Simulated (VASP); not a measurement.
# Li2Si (R-3m) in VASP: a series of runs

The runs below take Li2Si through single point, with PBEsol.

All numbers are computed with VASP 6.6.1; they aren't measurements. Logs are shortened: lines on timing, memory, paths and dates and some standing lists are left out, and cuts for length are marked.

### Step 1. The cell of the first run

The structure is trigonal, space group R-3m (No. 166). Conventional cell: a = 4.161 Å, b = 4.161 Å, c = 17.630 Å, α = 90.00°, β = 90.00°, γ = 120.00°. Within 3.3 Å of Li (site symmetry 3m) lie 6 Si at 2.48 to 2.85 Å and 7 Li at 2.57 to 3.01 Å. Li (site symmetry 3m) has 4 Si at 2.53 to 2.68 Å and 7 Li at 2.71 to 3.01 Å within 3.3 Å. Si (site symmetry 3m) has 1 Si at 2.17 Å and 10 Li at 2.48 to 2.85 Å within 2.9 Å.

### Step 2. Single point, PBEsol

INCAR reads:

```
SYSTEM = Li2Si
  PREC = Accurate
  ENCUT = 520
  EDIFF = 1E-7
  ISMEAR = -1
  SIGMA = 0.1
  LREAL = .FALSE.
  LASPH = .TRUE.
  NELM = 80
  ALGO = Normal
  ISIF = 2
  LWAVE = .FALSE.
  LCHARG = .FALSE.
  GGA = PS
  NBANDS = 19
```

KPOINTS reads:

```
regular mesh
0
G
  6 6 6
  0 0 0
```

POSCAR reads:

```
Li2Si
1.0
    2.0804052647      1.2011225401      5.8766084165
   -2.0804052647      1.2011225401      5.8766084165
    0.0000000000     -2.4022450802      5.8766084165
Li Si
4 2
Direct
    0.3590013400      0.3590013400      0.3590013400
    0.6409986600      0.6409986600      0.6409986600
    0.7949524500      0.7949524500      0.7949524500
    0.2050475500      0.2050475500      0.2050475500
    0.0614666400      0.0614666400      0.0614666400
    0.9385333600      0.9385333600      0.9385333600
```

Potentials or basis: VASP PAW PBE potentials, release 64 (Li_sv, Si).

Launch:

```console
cat potpaw_PBE.64/Li_sv/POTCAR potpaw_PBE.64/Si/POTCAR > POTCAR
mpirun -np 1 vasp_std > vasp.out
```

OUTCAR:

```text
SYSTEM = Li2Si
   PREC = Accurate
   ENCUT = 520
   EDIFF = 1E-7
   ISMEAR = -1
   LREAL = .FALSE.
   LASPH = .TRUE.
   NELM = 80
   ISIF = 2
   GGA = PS

 ion  position               nearest neighbor table
   1  0.359  0.359  0.359-   5 2.48   5 2.48   5 2.48   2 2.57   2 2.57   2 2.57   6 2.85   6 2.85
                             6 2.85
   2  0.641  0.641  0.641-   6 2.48   6 2.48   6 2.48   1 2.57   1 2.57   1 2.57   5 2.85   5 2.85
                             5 2.85
   3  0.795  0.795  0.795-   6 2.53   5 2.68   5 2.68   5 2.68
   4  0.205  0.205  0.205-   5 2.53   6 2.68   6 2.68   6 2.68
   5  0.061  0.061  0.061-   6 2.17   1 2.48   1 2.48   1 2.48   4 2.53   3 2.68   3 2.68   3 2.68
                             2 2.85   2 2.85   2 2.85
   6  0.939  0.939  0.939-   5 2.17   2 2.48   2 2.48   2 2.48   3 2.53   4 2.68   4 2.68   4 2.68
                             1 2.85   1 2.85   1 2.85

  LATTYP: Found a trigonal (rhomboedric) cell.
 ALAT       =     6.3486461472
 COS(alpha) =     0.7852349334

  Lattice vectors:

 A1 = (   2.0804052647,   1.2011225401,   5.8766084165)
 A2 = (  -2.0804052647,   1.2011225401,   5.8766084165)
 A3 = (   0.0000000000,  -2.4022450802,   5.8766084165)

Analysis of symmetry for initial positions (statically):
=====================================================================
 Subroutine PRICEL returns:
 Original cell was already a primitive cell.

 Routine SETGRP: Setting up the symmetry group for a
 trigonal (rhombohedral) supercell.

 Subroutine GETGRP returns: Found 12 space group operations
 (whereof 12 operations were pure point group operations)
 out of a pool of 12 trial point group operations.

The static configuration has the point symmetry D_3d.

Analysis of symmetry for dynamics (positions and initial velocities):
=====================================================================
 Subroutine PRICEL returns:
 Original cell was already a primitive cell.

 Routine SETGRP: Setting up the symmetry group for a
 trigonal (rhombohedral) supercell.

 Subroutine GETGRP returns: Found 12 space group operations
 (whereof 12 operations were pure point group operations)
 out of a pool of 12 trial point group operations.

The dynamic configuration has the point symmetry D_3d.

 Subroutine INISYM returns: Found 12 space group operations
 (whereof 12 operations are pure point group operations),
 and found     1 'primitive' translations

----------------------------------------------------------------------------------------
[... 99 lines left out ...]
   ENCUT  =  520.0 eV  38.22 Ry    6.18 a.u.  11.80 11.80 11.80*2*pi/ulx,y,z
   NELM   =     80;   NELMIN=  2; NELMDL= -5     # of ELM steps
   EDIFF  = 0.1E-06   stopping-criterion for ELM
   LREAL  =      F    real-space projection
   EDIFFG = 0.1E-05   stopping-criterion for IOM
   NSW    =      0    number of steps for IOM
   IBRION =     -1    ionic relax: 0-MD 1-quasi-New 2-CG
   NFREE  =      0    steps in history (QN), initial steepest desc. (CG)
   ISIF   =      2    stress and relaxation
   ISYM   =      2    0-nonsym 1-usesym 2-fastsym
   POTIM  = 0.5000    time-step for ionic-motion
   TEBEG  =    0.0;   TEEND  =   0.0 temperature during run
   PSTRESS=    0.0 pullay stress
   NELECT =      20.0000    total number of electrons
   NUPDOWN=      -1.0000    fix difference up-down
   EMIN   =  10.00;   EMAX   =-10.00  energy-range for DOS
   EFERMI =   0.00;   METHOD = LEGACY
   ISMEAR =    -1;   SIGMA  =   0.10  broadening in eV -4-tet -1-fermi 0-gaus
   EFERMI_NEDOS =   21; number of points for ismear=-14 and -15
   IALGO  =     38    algorithm
   IMIX   =      4    mixing-type and parameters
     AMIX     =   0.40;   BMIX     =  1.00
     AMIX_MAG =   1.60;   BMIX_MAG =  1.00
  volume/ion in A,a.u.               =      14.68        99.10
  Fermi-wavevector in a.u.,A,eV,Ry     =   0.998651  1.887177 13.569142  0.997304
  Thomas-Fermi vector in A             =   2.130889
   LORBIT       =      0    0 simple, 1 ext, 2 COOP (PROOUT), +10 PAW based schemes
   GGA     = PS    functional components
   LHFCALC =     F    Hartree Fock is set to
   AEXX    =    0.0000 exact exchange contribution
   IVDW    =     0    specifies the selected vdW correction
   LEPSILON=     F    determine dielectric tensor
   LRPA    =     F    only Hartree local field effects (RPA)
 non-spin polarized calculation
  energy-cutoff  :      520.00
  volume of cell :       88.11
 maximum number of plane-waves:      2401
   NGX = 23   NGY = 23   NGZ = 23

 number of electron      19.9999998 magnetization

 Free energy of the ion-electron system (eV)
  ---------------------------------------------------
  ext. energy  EPLUGINS =         0.00000000
  ---------------------------------------------------
  free energy    TOTEN  =       -20.52100637 eV

  energy without entropy =      -20.49832603  energy(sigma->0) =      -20.50966620

 E-fermi :   3.8015     XC(G=0):  -8.9187

 val. band max:        3.5132175116   @ k =  -0.3333   0.5000   0.3333
 cond. band min:       3.8476990454   @ k =  -0.1667   0.3333   0.1667
 fundamental gap:      0.3344815338
 Fermi energy:         3.8015481607

 k-point     1 :       0.0000    0.0000    0.0000
  band No.  band energies     occupation
      1     -41.4407      2.00000
      2     -41.4084      2.00000
      3     -41.2727      2.00000
      4     -41.2084      2.00000
      5      -5.9236      2.00000
      6      -2.1994      2.00000
[... 505 lines left out ...]
      6      -1.7893      2.00000
[... 11 lines left out ...]
     18      11.4126      0.00000
     19      12.1175      0.00000

 [... further k-points ...]
[... 5 lines left out ...]
  --------------------------------------------------------------------------------------
  -------------------------------------------------------------------------------------
  Total        2.4779892      2.4779892      4.5855621      0.0000000      0.0000000      0.0000000
  in kB       45.0605744     45.0605744     83.3853777      0.0000000      0.0000000      0.0000000
  external PRESSURE =      57.8355089 kB  Pullay stress =       0.0000000 kB

 VOLUME and BASIS-vectors are now :
 -----------------------------------------------------------------------------
  energy-cutoff  :      520.00
  volume of cell :       88.11
      direct lattice vectors                 reciprocal lattice vectors
     2.080405265  1.201122540  5.876608416     0.240337788  0.138759087  0.056722060
    -2.080405265  1.201122540  5.876608416    -0.240337788  0.138759087  0.056722060
     0.000000000 -2.402245080  5.876608416     0.000000000 -0.277518173  0.056722060

 POSITION                                       TOTAL-FORCE (eV/Angst)
 -----------------------------------------------------------------------------------
      0.00000      0.00000      6.32913         0.000000      0.000000     -0.139984
      0.00000      0.00000     11.30069         0.000000      0.000000      0.139984
      0.00000      0.00000     14.01487         0.000000      0.000000      0.009208
      0.00000      0.00000      3.61495         0.000000      0.000000     -0.009208
      0.00000      0.00000      1.08365         0.000000     -0.000000      1.171765
      0.00000      0.00000     16.54618         0.000000      0.000000     -1.171765
 -----------------------------------------------------------------------------------
    total drift:                                0.000000      0.000000     -0.000000

  FREE ENERGIE OF THE ION-ELECTRON SYSTEM (eV)
  ---------------------------------------------------
  free  energy   TOTEN  =       -20.5210063739 eV

  energy  without entropy=      -20.4983260304  energy(sigma->0) =      -20.50966620
```

Wall time 84 s (1 thread of Intel Xeon Platinum 8375C at 2.90GHz (Ice Lake), shared host); peak memory 0.3 GiB.

Results:

```
Free energy            : -20.5210 eV
Largest force          : 1.172 eV/Å
Band gap on the k mesh : zero (band 10 reaches 5.77 eV, above the bottom of band 11 at 3.27 eV)
```

Forces on the atoms (eV/Å):
```
Li   0.000  0.000 -0.140
Li   0.000  0.000  0.140
Li   0.000  0.000  0.009
Li   0.000  0.000 -0.009
Si   0.000  0.000  1.172
Si   0.000  0.000 -1.172
```

Levels at points of the mesh, in eV from the Fermi level:
| k point | band 6 | band 7 | band 8 | band 9 | band 10 | band 11 | band 12 | band 13 | band 14 | band 15 |
| --- | --- | --- | --- | --- | --- | --- | --- | --- | --- | --- |
| (0.00, 0.00, 0.00) | -6.00 | -3.58 | -0.68 | -0.68 | 1.78 | 1.78 | 2.75 | 2.75 | 2.79 | 4.23 |
| (0.50, 0.00, 0.00) | -5.30 | -4.08 | -2.35 | -2.03 | -1.31 | 0.29 | 1.56 | 2.66 | 3.98 | 6.54 |
| (0.50, 0.50, 0.00) | -5.53 | -3.82 | -2.65 | -2.30 | -1.12 | 1.59 | 2.30 | 2.47 | 3.85 | 4.80 |
| (0.50, 0.50, 0.50) | -6.78 | -1.58 | -0.84 | -0.84 | 1.07 | 2.34 | 2.34 | 2.96 | 2.96 | 3.34 |

Caveat: the cutoff is under 1.25 times the usual one of these potentials, so pressure, stress and relaxed cells hold a basis-set (Pulay) error; the PAW data sets were made with another functional, which shifts forces and pressure a little.

### Step 3. Single point, PBEsol

This run uses another cell than the first one, of 15.35 Å³/atom, 1.045 times its volume.

INCAR reads:

```
SYSTEM = Li2Si
PREC     = Accurate       ! precision mode
ENCUT    = 520            ! plane-wave cutoff, eV
EDIFF    = 1E-6           ! SCF threshold, eV
ISMEAR   = -1             ! smearing method
SIGMA    = 0.1            ! smearing width, eV
LREAL    = .FALSE.        ! projectors in reciprocal space
LASPH    = .TRUE.         ! aspherical terms in the spheres
NELM     = 80             ! most SCF steps
ALGO     = Normal         ! electronic algorithm
ISIF     = 2              ! what is computed and relaxed
LWAVE    = .FALSE.        ! write WAVECAR
LCHARG   = .FALSE.        ! write CHGCAR
GGA      = PS             ! functional
NBANDS   = 19             ! bands
```

KPOINTS reads:

```
Automatic mesh
0
G
  6 6 6
  0 0 0
```

POSCAR: that of step 2 with these lines changed.

```diff
@@ -2,5 +2,5 @@
 1.0
-    2.0804052647      1.2011225401      5.8766084165
-   -2.0804052647      1.2011225401      5.8766084165
-    0.0000000000     -2.4022450802      5.8766084165
+    2.1114606680      1.2190523856      5.9643319230
+   -2.1114606680      1.2190523856      5.9643319230
+    0.0000000000     -2.4381047712      5.9643319230
 Li Si
```

Potentials or basis: VASP PAW PBE potentials, release 64 (Li_sv, Si).

Launch:

```console
cat potpaw_PBE.64/Li_sv/POTCAR potpaw_PBE.64/Si/POTCAR > POTCAR
mpirun -np 1 vasp_std > vasp.out
```

It took 73 s on 1 thread of Intel Xeon Platinum 8375C at 2.90GHz (Ice Lake), shared host; peak memory 0.28 GiB.

The run converged. Its results:

```yaml
Free_energy: -20.6367 eV
Largest_force: 0.778 eV/Å
Band_gap_on_the_k_mesh: zero (band 10 reaches 5.42 eV, above the bottom of band 11 at 3.01 eV)
```

Forces on the atoms (eV/Å):
```
Li   0.000  0.000 -0.123
Li   0.000  0.000  0.123
Li   0.000  0.000  0.000
Li   0.000  0.000  0.000
Si   0.000  0.000  0.778
Si   0.000  0.000 -0.778
```

Levels at points of the mesh, in eV from the Fermi level:
| k point | band 6 | band 7 | band 8 | band 9 | band 10 | band 11 | band 12 | band 13 | band 14 | band 15 |
| --- | --- | --- | --- | --- | --- | --- | --- | --- | --- | --- |
| (0.00, 0.00, 0.00) | -5.96 | -3.50 | -0.67 | -0.67 | 1.71 | 1.71 | 2.66 | 2.74 | 2.74 | 4.09 |
| (0.50, 0.00, 0.00) | -5.30 | -3.97 | -2.32 | -1.96 | -1.26 | 0.29 | 1.53 | 2.59 | 3.86 | 6.33 |
| (0.50, 0.50, 0.00) | -5.52 | -3.72 | -2.56 | -2.22 | -1.11 | 1.51 | 2.22 | 2.39 | 3.81 | 4.62 |
| (0.50, 0.50, 0.50) | -6.70 | -1.57 | -0.83 | -0.83 | 1.03 | 2.28 | 2.28 | 2.89 | 2.89 | 3.14 |

Caveat: the cutoff is under 1.25 times the usual one of these potentials, so pressure, stress and relaxed cells hold a basis-set (Pulay) error; the PAW data sets were made with another functional, which shifts forces and pressure a little.
